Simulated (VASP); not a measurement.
# Bi2Te3 (Tellurobismuthite): Bi into a neighbouring Bi vacancy, part 4 of 5

Wanted: the minimum-energy path in Bi2Te3 (Tellurobismuthite) for this move: Bi into a neighbouring Bi vacancy. The start is a cell from a database of measured crystal structures.

VASP 6.6.1, plane waves and PAW; the level of theory is named at each step.

So far. Step 3 (Relax the host again, on a new basis): The start already met the threshold, so nothing moved. Step 5 (Going on with the relaxation): The run ended after 12 ionic steps, 0.219 eV below its first step, once the forces on the free atoms met EDIFFG = -0.05.

### 6. Relax the end

Level of this step: PBE, spin-polarised, with small moments to start from; plane waves and PAW (Bi, Te) (VASP).

The end state is relaxed in the same way, so that both ends share their errors.

File INCAR:

```
SYSTEM = Bi7Te12
PREC = Normal
ENCUT = 280
EDIFF = 1E-05
NELM = 120
ISMEAR = 0
SIGMA = 0.05
LREAL = Auto
ALGO = Fast
GGA = PE
NBANDS = 82
ISPIN = 2
MAGMOM = 0 0 0 0 0 0 0 0 0.6 0.6 0 0 0 0.6 0 0 0 0 0
LORBIT = 11
LWAVE = .FALSE.
LCHARG = .FALSE.
NCORE = 3
IBRION = 2
NSW = 60
ISIF = 2
EDIFFG = -0.05
POTIM = 0.4
MAXMIX = 40
ISYM = 0
```

File POSCAR:

```
Bi7Te12
1.0
    2.2223648281      1.2830829317     10.6030832330
   -4.4447296562      2.5661658634     21.2061664660
    0.0000000000     -5.1323317270     21.2061664660
Bi Te
7 12
Direct
    0.5987683958      0.2994744777      0.8042955427
    0.6026347589      0.8010739348      0.3001326263
    0.5975423515      0.8037540347      0.8004848514
    0.6042963744      0.3010884799      0.2986585891
    0.4018389499      0.1997748019      0.6955748554
    0.3961650081      0.7017309355      0.1969753277
    0.3999025100      0.6959200399      0.6992809062
    0.7841431439      0.3925665887      0.3940564120
    0.7811919354      0.3897246758      0.8965155198
    0.7906491103      0.8913477597      0.3906872054
    0.7867562472      0.8933828429      0.8916441436
    0.2192406417      0.1056774840      0.1066494128
    0.2148538642      0.1085916737      0.6038952166
    0.2132567386      0.6072522783      0.1068117268
    0.2150389579      0.6060219138      0.6093086501
    0.0019396168      0.0015349365     -0.0013552269
   -0.0015040964     -0.0024751208      0.5017989819
    0.0071676614      0.4956941085      0.0000726602
    0.0006876286      0.4996946991      0.5007651607
```

File KPOINTS:

```
Automatic mesh
0
Gamma
3 2 2
0 0 0
```

Potentials, in the order of the species: Bi and Te (PBE family, release 64).

Launch:

```bash
$ mpirun -np 3 vasp_std
```

What it wrote:

```text
[... set-up lines as in an earlier step ...]
 entering main loop
       N       E                     dE             d eps       ncg     rms          rms(c)
DAV:   1     0.367026555309E+03    0.36703E+03   -0.25290E+04  2624   0.621E+02
DAV:   2    -0.310028978840E+02   -0.39803E+03   -0.38143E+03  3312   0.130E+02
DAV:   3    -0.664510535038E+02   -0.35448E+02   -0.34820E+02  3112   0.409E+01
DAV:   4    -0.677895029724E+02   -0.13384E+01   -0.13361E+01  3416   0.854E+00
[...]
RMM:  12    -0.667482336102E+02   -0.20643E-03   -0.44986E-04  2636   0.563E-02    0.447E-02
RMM:  13    -0.667482607857E+02   -0.27176E-04   -0.13090E-04  2698   0.311E-02    0.257E-02
RMM:  14    -0.667482698439E+02   -0.90582E-05   -0.39446E-05  2156   0.164E-02
   1 F= -.66748270E+02 E0= -.66739938E+02  d E =-.667483E+02  mag=     2.2047
[... from here on, the cycles between the ionic steps are left out ...]
   2 F= -.66793594E+02 E0= -.66785448E+02  d E =-.453237E-01  mag=     2.1977
   3 F= -.66855535E+02 E0= -.66847727E+02  d E =-.107265E+00  mag=     2.1744
   4 F= -.66855874E+02 E0= -.66848092E+02  d E =-.107605E+00  mag=     2.1734
   5 F= -.66874608E+02 E0= -.66866930E+02  d E =-.187341E-01  mag=     2.1587
   6 F= -.66895075E+02 E0= -.66887420E+02  d E =-.392004E-01  mag=     2.1320
   7 F= -.66908548E+02 E0= -.66900850E+02  d E =-.134731E-01  mag=     2.1252
   8 F= -.66927010E+02 E0= -.66919153E+02  d E =-.319348E-01  mag=     2.1011
   9 F= -.66940797E+02 E0= -.66932596E+02  d E =-.137873E-01  mag=     2.0551
  10 F= -.66965701E+02 E0= -.66954448E+02  d E =-.386912E-01  mag=     1.7248
  11 F= -.67018455E+02 E0= -.67011630E+02  d E =-.914455E-01  mag=     0.1158
  12 F= -.66921475E+02 E0= -.66914438E+02  d E =0.553501E-02  mag=     0.0027
  13 F= -.67029399E+02 E0= -.67022814E+02  d E =-.102390E+00  mag=     0.0359
  14 F= -.67031478E+02 E0= -.67025571E+02  d E =-.104468E+00  mag=    -0.0711
  15 F= -.67037950E+02 E0= -.67031756E+02  d E =-.110941E+00  mag=    -0.0228
  16 F= -.67038903E+02 E0= -.67032906E+02  d E =-.111893E+00  mag=    -0.0214
  17 F= -.67040902E+02 E0= -.67034957E+02  d E =-.199957E-02  mag=    -0.0213
  18 F= -.67046201E+02 E0= -.67040389E+02  d E =-.729819E-02  mag=    -0.0233
[...]
hard stop encountered!  aborting job ...
[...]
soft stop encountered!  aborting job ...
  19 F= -.67052495E+02 E0= -.67046812E+02  d E =-.113654E-01  mag=    -0.0232
 deleting file STOPCAR
```

Run time: 43 min. Hardware: 3 MPI ranks of Intel Xeon 6975P-C (Granite Rapids), shared host; peak memory 1.8 GiB.

The steps of the relaxation:

| step | energy less that of the first step (eV) | largest force (eV/Å) |
| --- | --- | --- |
| 1 | 0.0000 | 0.7143 |
| 2 | -0.0453 | 0.5486 |
| 3 | -0.1073 | 0.2356 |
| 4 | -0.1076 | 0.2571 |
| 5 | -0.1263 | 0.1954 |
| 6 | -0.1468 | 0.1822 |
| 7 | -0.1603 | 0.1691 |
| 8 | -0.1787 | 0.1753 |
| 9 | -0.1925 | 0.1598 |
| 10 | -0.2174 | 0.2172 |
| 11 | -0.2702 | 0.5267 |
| 12 | -0.1732 | 1.0075 |
| 13 | -0.2811 | 0.5943 |
| 14 | -0.2832 | 0.7269 |
| 15 | -0.2897 | 0.6551 |
| 16 | -0.2906 | 0.6667 |
| 17 | -0.2926 | 0.6651 |
| 18 | -0.2979 | 0.6538 |

The atoms that moved most (Å):

| atom | dx | dy | dz | length |
| --- | --- | --- | --- | --- |
| Te15 | 0.046 | 0.074 | -0.580 | 0.587 |
| Te8 | -0.178 | -0.115 | 0.453 | 0.500 |
| Bi3 | 0.019 | -0.025 | 0.257 | 0.259 |
| Bi1 | -0.016 | 0.033 | -0.199 | 0.203 |
| Bi5 | 0.009 | 0.011 | 0.201 | 0.202 |
| Te16 | 0.033 | 0.025 | -0.184 | 0.189 |
| Bi6 | 0.054 | -0.040 | 0.173 | 0.185 |
| Bi2 | -0.026 | -0.037 | -0.176 | 0.182 |

The relaxed structure:

```
Bi Te
1.0
     2.22236    1.28308   10.60308
    -4.44473    2.56617   21.20617
     0.00000   -5.13233   21.20617
Bi Te
7 12
Cartesian
  -0.0162 -2.5582 29.5561
  -2.2477 1.2515 29.5657
  -2.2257 -1.3041 40.6129
  -0.0373 -0.0413 19.0293
  0.0145 -2.5310 23.4490
  -2.1844 1.2586 23.4316
  -2.2125 -1.2727 33.9627
  -0.1802 -0.1241 25.4486
  0.0228 -2.5495 35.6454
  -2.1549 1.2841 35.6778
  -2.1695 -1.2658 46.1634
  -0.0266 0.0059 6.6702
  0.0523 -2.6462 17.3687
  -2.2487 1.3727 17.3864
  -2.1694 -1.2226 27.4723
  0.0309 0.0384 -0.1599
  0.0083 -2.4969 10.6238
  -2.2140 1.2558 10.6193
  -2.1966 -1.2686 21.1903
```

The stop cut the electronic loop of the last step short, so that step is set aside; the step before it may be unsound too where the loop had begun to diverge.

The run met its time limit with a largest force of 0.65 eV/Å at its last finished step, so it is continued.

### 7. Going on with the relaxation

The relaxation goes on from where it stopped.

Edit INCAR of step 6 so:

```diff
@@ -21,3 +21,3 @@
 EDIFFG = -0.05
-POTIM = 0.4
+POTIM = 0.25
 MAXMIX = 40
```

File POSCAR:

```
Bi7Te12
1.0
    2.2223648281      1.2830829317     10.6030832330
   -4.4447296562      2.5661658634     21.2061664660
    0.0000000000     -5.1323317270     21.2061664660
Bi Te
7 12
Direct
    0.5932289571      0.3002523461      0.7968829904
    0.5863399722      0.7988607650      0.3021723515
    0.6066210904      0.8040552920      0.8077807019
    0.5844750739      0.3006281944      0.3044831343
    0.4116842414      0.2025727879      0.6973470577
    0.4086450926      0.6957911261      0.2048279975
    0.4045909223      0.7000812964      0.6991737587
    0.7433698578      0.4122381714      0.4161341369
    0.7945585519      0.3921511930      0.8914680757
    0.8035925358      0.8866159251      0.3940145483
    0.7987281560      0.8874769429      0.8900448598
    0.2044710820      0.1082272212      0.1040776259
    0.2140750102      0.0952640011      0.6167366796
    0.2189548862      0.6154090110      0.0949884854
    0.2167643600      0.5964666199      0.5906371159
    0.0069161818      0.9965072394      0.9924958864
    0.0115290195      0.0038892708      0.4913228425
    0.9988475727      0.4975435716      0.0037981417
    0.0071772344      0.4977995693      0.4978661715
```

KPOINTS is that of step 6.

Launch:

```bash
$ mpirun -np 3 vasp_std
```

What it wrote:

```text
[... set-up lines as in an earlier step ...]
 entering main loop
       N       E                     dE             d eps       ncg     rms          rms(c)
DAV:   1     0.367680732777E+03    0.36768E+03   -0.25299E+04  2624   0.621E+02
DAV:   2    -0.309196279487E+02   -0.39860E+03   -0.38071E+03  3320   0.130E+02
DAV:   3    -0.669987050912E+02   -0.36079E+02   -0.35464E+02  3088   0.412E+01
DAV:   4    -0.683606694940E+02   -0.13620E+01   -0.13601E+01  3408   0.862E+00
DAV:   5    -0.683830543732E+02   -0.22385E-01   -0.22383E-01  3384   0.128E+00    0.145E+01
RMM:   6    -0.670258422032E+02    0.13572E+01   -0.19786E+00  2624   0.232E+00    0.928E+00
RMM:   7    -0.670433603890E+02   -0.17518E-01   -0.55283E-01  2624   0.146E+00    0.352E+00
RMM:   8    -0.670415621914E+02    0.17982E-02   -0.82559E-02  2626   0.768E-01    0.131E+00
RMM:   9    -0.670430270613E+02   -0.14649E-02   -0.19844E-02  2766   0.367E-01    0.365E-01
RMM:  10    -0.670439779335E+02   -0.95087E-03   -0.39367E-03  3022   0.161E-01    0.249E-01
RMM:  11    -0.670447211005E+02   -0.74317E-03   -0.10321E-03  2624   0.832E-02    0.981E-02
RMM:  12    -0.670450934219E+02   -0.37232E-03   -0.53615E-04  2624   0.565E-02    0.672E-02
RMM:  13    -0.670452995013E+02   -0.20608E-03   -0.20675E-04  2636   0.360E-02    0.585E-02
RMM:  14    -0.670457608789E+02   -0.46138E-03   -0.75673E-04  2694   0.593E-02    0.379E-02
RMM:  15    -0.670459745733E+02   -0.21369E-03   -0.40272E-04  2633   0.456E-02    0.281E-02
RMM:  16    -0.670460841313E+02   -0.10956E-03   -0.21052E-04  2621   0.341E-02    0.199E-02
RMM:  17    -0.670461671877E+02   -0.83056E-04   -0.26824E-04  2669   0.366E-02    0.104E-02
RMM:  18    -0.670461826359E+02   -0.15448E-04   -0.59135E-05  2439   0.202E-02    0.815E-03
RMM:  19    -0.670461889848E+02   -0.63489E-05   -0.33350E-05  2047   0.143E-02
   1 F= -.67046189E+02 E0= -.67040363E+02  d E =-.670462E+02  mag=     0.0060
 curvature:   0.00 expect dE= 0.000E+00 dE for cont linesearch  0.000E+00
 trial: gam= 0.00000 g(F)=  0.676E-01 g(S)=  0.000E+00 ort = 0.000E+00 (trialstep = 0.100E+01)
 search vector abs. value=  0.676E-01
 bond charge predicted
       N       E                     dE             d eps       ncg     rms          rms(c)
DAV:   1    -0.671054071701E+02   -0.59225E-01   -0.54169E-01  2880   0.169E+00    0.328E-01
RMM:   2    -0.671080017846E+02   -0.25946E-02   -0.38341E-02  2624   0.448E-01    0.133E-01
RMM:   3    -0.671082798164E+02   -0.27803E-03   -0.34146E-03  2624   0.167E-01    0.867E-02
RMM:   4    -0.671082787352E+02    0.10811E-05   -0.60729E-04  2626   0.745E-02    0.543E-02
RMM:   5    -0.671082877648E+02   -0.90295E-05   -0.23023E-04  2702   0.431E-02    0.401E-02
RMM:   6    -0.671082828798E+02    0.48850E-05   -0.84948E-05  2615   0.252E-02
   2 F= -.67108283E+02 E0= -.67102882E+02  d E =-.620939E-01  mag=     0.0035
[... from here on, the cycles between the ionic steps are left out ...]
   3 F= -.67227029E+02 E0= -.67222267E+02  d E =-.180840E+00  mag=     0.0009
   4 F= -.67148179E+02 E0= -.67142645E+02  d E =-.101990E+00  mag=     0.0006
   5 F= -.67248688E+02 E0= -.67243943E+02  d E =-.202499E+00  mag=     0.0008
   6 F= -.67277658E+02 E0= -.67273217E+02  d E =-.289704E-01  mag=     0.0049
   7 F= -.67307711E+02 E0= -.67303548E+02  d E =-.590238E-01  mag=    -0.0110
   8 F= -.67309483E+02 E0= -.67305352E+02  d E =-.607959E-01  mag=    -0.0058
   9 F= -.67334301E+02 E0= -.67330367E+02  d E =-.248180E-01  mag=     0.0125
  10 F= -.67351425E+02 E0= -.67347589E+02  d E =-.419412E-01  mag=    -0.0115
  11 F= -.67371366E+02 E0= -.67367636E+02  d E =-.199410E-01  mag=    -0.0021
  12 F= -.67381014E+02 E0= -.67377091E+02  d E =-.295893E-01  mag=     0.0063
 curvature:  -9.56 expect dE=-0.258E-01 dE for cont linesearch -0.668E-04
 trial: gam= 0.34133 g(F)=  0.270E-02 g(S)=  0.000E+00 ort = 0.309E-03 (trialstep = 0.499E+01)
 search vector abs. value=  0.450E-02
 bond charge predicted
       N       E                     dE             d eps       ncg     rms          rms(c)
DAV:   1    -0.673848536704E+02   -0.38405E-02   -0.10479E+00  2672   0.229E+00    0.499E-01
RMM:   2    -0.673894011277E+02   -0.45475E-02   -0.53808E-02  2624   0.548E-01    0.201E-01
RMM:   3    -0.673899446248E+02   -0.54350E-03   -0.50069E-03  2624   0.198E-01    0.190E-01
RMM:   4    -0.673899976896E+02   -0.53065E-04   -0.75236E-04  2642   0.841E-02    0.197E-01
RMM:   5    -0.673899872006E+02    0.10489E-04   -0.20137E-04  2759   0.423E-02    0.204E-01
RMM:   6    -0.673899577101E+02    0.29491E-04   -0.48915E-05  2462   0.201E-02    0.180E-01
RMM:   7    -0.673899433592E+02    0.14351E-04   -0.23218E-05  1869   0.124E-02    0.157E-01
RMM:   8    -0.673899637066E+02   -0.20347E-04   -0.22643E-04  2690   0.299E-02    0.735E-02
RMM:   9    -0.673899958560E+02   -0.32149E-04   -0.54291E-05  2568   0.165E-02    0.666E-02
RMM:  10    -0.673899517742E+02    0.44082E-04   -0.25579E-05  1886   0.110E-02    0.386E-02
RMM:  11    -0.673899419705E+02    0.98038E-05   -0.79662E-06  1605   0.614E-03
  13 F= -.67389942E+02 E0= -.67385761E+02  d E =-.892803E-02  mag=    -0.0032
 trial-energy change:   -0.008928  1 .order   -0.008815   -0.014003   -0.003628
 step:   6.5989(harm=  6.7372)  dis= 0.02070  next Energy=   -67.390530 (dE=-0.952E-02)
 reached required accuracy - stopping structural energy minimisation
```

It took 32 min on 3 MPI ranks; peak memory 1.8 GiB.

OUTCAR, selected parts (step 7):

```text
   NELECT =     107.0000    total number of electrons

 E-fermi :   4.1179

 spin component 1
 k-point     1 :       0.0000    0.0000    0.0000
  band No.  band energies     occupation
    ...
     48       3.5833      1.00000
     49       3.6066      1.00000
     50       3.7201      1.00000
     51       3.7399      1.00000
     52       3.8181      1.00000
     53       4.1871      0.02517
     54       4.1975      0.01223
     55       4.9241      0.00000
     56       5.1215      0.00000
     57       5.2781      0.00000
    ...

 k-point     2 :       0.3333    0.0000   -0.0000
  band No.  band energies     occupation
    ...
     49       3.7231      1.00000
     50       3.8148      1.00000
     51       3.8947      1.00000
     52       3.9794      0.99996
     53       4.0164      0.99796
     54       4.1572      0.13339
     55       4.6866      0.00000
     56       5.3699      0.00000
     57       5.3780      0.00000
     58       5.4071      0.00000
    ...

  Total       -3.4304043     -2.9035575     -6.9600867     -0.3737937      0.4268010      0.5476090
  in kB       -7.5742982     -6.4110257    -15.3678013     -0.8253328      0.9423722      1.2091152
  external PRESSURE =      -9.7843751 kB  Pullay stress =       0.0000000 kB

 POSITION                                       TOTAL-FORCE (eV/Angst)
 -----------------------------------------------------------------------------------
      0.02074     -2.51797     29.59691         0.025713      0.004205     -0.027545
     -2.16636      1.29045     29.59908         0.007186      0.003750     -0.028907
     -2.29413     -1.32087     40.73721        -0.014456     -0.010046      0.021097
      0.02150      0.01627     19.16083         0.038970      0.011785     -0.011616
     -0.08607     -2.57632     23.39231        -0.024106     -0.021258      0.018187
     -2.26379      1.20671     23.39809        -0.040236     -0.007268      0.011985
     -2.17940     -1.26712     33.87726        -0.026781     -0.008945      0.021755
     -0.22767     -0.13149     25.50316        -0.006254     -0.016156     -0.030982
     -0.01240     -2.71811     35.47714         0.004550      0.021134     -0.039513
     -2.33288      1.32795     35.49671         0.011172      0.002040     -0.041406
     -2.21285     -1.27929     46.19692        -0.001506     -0.004025     -0.003531
      0.00630      0.00423      6.74614         0.017954      0.012355      0.000483
      0.08463     -2.56881     17.42777         0.033966      0.009371      0.002019
     -2.18350      1.36879     17.42616         0.024525      0.016968      0.001829
     -1.99031     -1.14452     27.43980        -0.033516     -0.019014      0.022034
     -2.23229     -1.28696     52.95098        -0.008334     -0.008619      0.022431
     -4.40661      0.04824     31.77321        -0.000376     -0.001897      0.032159
     -2.15752     -3.83808     31.77434        -0.022405      0.004599      0.021289
     -2.20941     -1.27622     21.16747         0.013935      0.011021      0.008231
 -----------------------------------------------------------------------------------
    total drift:                               -0.001774      0.005206     -0.017444

  FREE ENERGIE OF THE ION-ELECTRON SYSTEM (eV)
  ---------------------------------------------------
  free  energy   TOTEN  =       -67.3899419705 eV

  energy  without entropy=      -67.3815800947  energy(sigma->0) =      -67.38576103

 magnetization (x)
# of ion       s       p       d       tot
------------------------------------------
    1       -0.000   0.000  -0.000   0.000
    2       -0.000   0.000  -0.000   0.000
    3       -0.000   0.000  -0.000   0.000
    4        0.000   0.000   0.000   0.000
    5       -0.000   0.000  -0.000   0.000
    6       -0.000   0.000  -0.000   0.000
    7       -0.000   0.000  -0.000   0.000
    8        0.000  -0.000   0.000  -0.000
    9        0.000  -0.000  -0.000  -0.000
   10       -0.000  -0.000  -0.000  -0.000
   11        0.000  -0.000   0.000  -0.000
   12        0.000   0.000   0.000   0.000
   13       -0.000  -0.000  -0.000  -0.000
   14        0.000  -0.000   0.000  -0.000
   15        0.000  -0.000  -0.000  -0.000
   16        0.000  -0.000   0.000  -0.000
   17        0.000  -0.000   0.000  -0.000
   18        0.000  -0.000   0.000  -0.000
   19        0.000   0.000   0.000   0.000
--------------------------------------------------
tot         -0.000  -0.001  -0.000  -0.001

[... 6 parts as in an earlier step ...]

[... 14 further parts left out ...]
```

CONTCAR:

```
Bi7Te12
   1.00000000000000
     2.2223648280999999    1.2830829317000001   10.6030832329999996
    -4.4447296561999998    2.5661658634000002   21.2061664659999991
     0.0000000000000000   -5.1323317270000004   21.2061664659999991
  Bi              Te
     7    12
Direct
     0.6080434681104454    0.2993552370547333    0.7922975369246225
     0.6107428601577715    0.7927706296963269    0.2976347773051684
     0.5929503268673596    0.8126219841784603    0.8119104818705135
     0.6093178560129026    0.2998212052669962    0.2990697669096314
     0.3813773402326145    0.2100526528381061    0.7023488792576705
     0.3830006081276708    0.7008205821184743    0.2110414478142375
     0.4100850738226073    0.6953768318616639    0.6971000092483712
     0.7334520776740509    0.4179476008744475    0.4179557932646207
     0.7594481710365638    0.3825141935045832    0.9107253152759576
     0.7635539475183458    0.9066422423661730    0.3854668989016394
     0.7882758918014537    0.8919983478894219    0.8923300651669367
     0.2140466556164434    0.1056067853510178    0.1054916220932426
     0.2332469288868757    0.0975840170008120    0.6076181279312747
     0.2343751563992195    0.6084445899595274    0.0961173124735122
     0.2661765146815687    0.5808794631966020    0.5799859528429236
     0.9952374605311755    0.9998522533101053    0.9994905105928417
     0.0137086398222704    0.9982783016701232    0.4931679319842247
     0.0149418804013889    0.4928828806251023    0.9980001984795893
     0.0025889404992806    0.4983807458373271    0.4984999332630138
```

The steps of the relaxation:

| step | energy less that of the first step (eV) | largest force (eV/Å) |
| --- | --- | --- |
| 1 | 0.0000 | 0.6538 |
| 2 | -0.0621 | 0.6268 |
| 3 | -0.1808 | 0.4664 |
| 4 | -0.1020 | 0.7150 |
| 5 | -0.2025 | 0.3052 |
| 6 | -0.2315 | 0.2745 |
| 7 | -0.2615 | 0.5106 |
| 8 | -0.2633 | 0.3743 |
| 9 | -0.2881 | 0.1904 |
| 10 | -0.3052 | 0.1962 |
| 11 | -0.3252 | 0.1372 |
| 12 | -0.3348 | 0.1600 |
| 13 | -0.3438 | 0.0450 |

The atoms that moved most (Å):

| atom | dx | dy | dz | length |
| --- | --- | --- | --- | --- |
| Te10 | -0.178 | 0.044 | -0.181 | 0.258 |
| Te9 | -0.035 | -0.169 | -0.168 | 0.241 |
| Te15 | 0.179 | 0.078 | -0.032 | 0.198 |
| Bi4 | 0.059 | 0.058 | 0.132 | 0.155 |
| Bi3 | -0.068 | -0.017 | 0.124 | 0.143 |
| Bi5 | -0.101 | -0.045 | -0.057 | 0.124 |
| Te16 | -0.041 | -0.042 | 0.095 | 0.112 |
| Te13 | 0.032 | 0.077 | 0.059 | 0.103 |

Final coordinates:

```
Bi Te
1.0
     2.22236    1.28308   10.60308
    -4.44473    2.56617   21.20617
     0.00000   -5.13233   21.20617
Bi Te
7 12
Direct
  0.60804 0.29936 0.79230
  0.61074 0.79277 0.29763
  0.59295 0.81262 0.81191
  0.60932 0.29982 0.29907
  0.38138 0.21005 0.70235
  0.38300 0.70082 0.21104
  0.41009 0.69538 0.69710
  0.73345 0.41795 0.41796
  0.75945 0.38251 0.91073
  0.76355 0.90664 0.38547
  0.78828 0.89200 0.89233
  0.21405 0.10561 0.10549
  0.23325 0.09758 0.60762
  0.23438 0.60844 0.09612
  0.26618 0.58088 0.57999
  0.99524 0.99985 0.99949
  0.01371 0.99828 0.49317
  0.01494 0.49288 0.99800
  0.00259 0.49838 0.49850
```

This step gave:

```
electronic cycles                                 : 121
free energy (TOTEN)                               : -67.3899 eV
energy at zero smearing                           : -67.3858 eV
Fermi energy                                      : 4.118 eV
moment of the cell, from the last line of the log : 0 μB
```

The run ended after 13 ionic steps, 0.344 eV below its first step, once the forces on the free atoms met EDIFFG = -0.05.

(Part 4 of 5 ends here.)

[Lines on the potential files, build, host, timing and source positions are cut from VASP's logs without a mark.]

[Logs are printed without paths, hosts, clocks, repeated set-up lines and the standing remarks that a program may print on its own settings, such as how far it seeks lower states.]

[Hosts, paths, dates, database ids (printed as entryN), source tags and the programs' standing remarks are cut or masked in the printed files.]

[Runs that stopped without an error message from VASP are left out.]
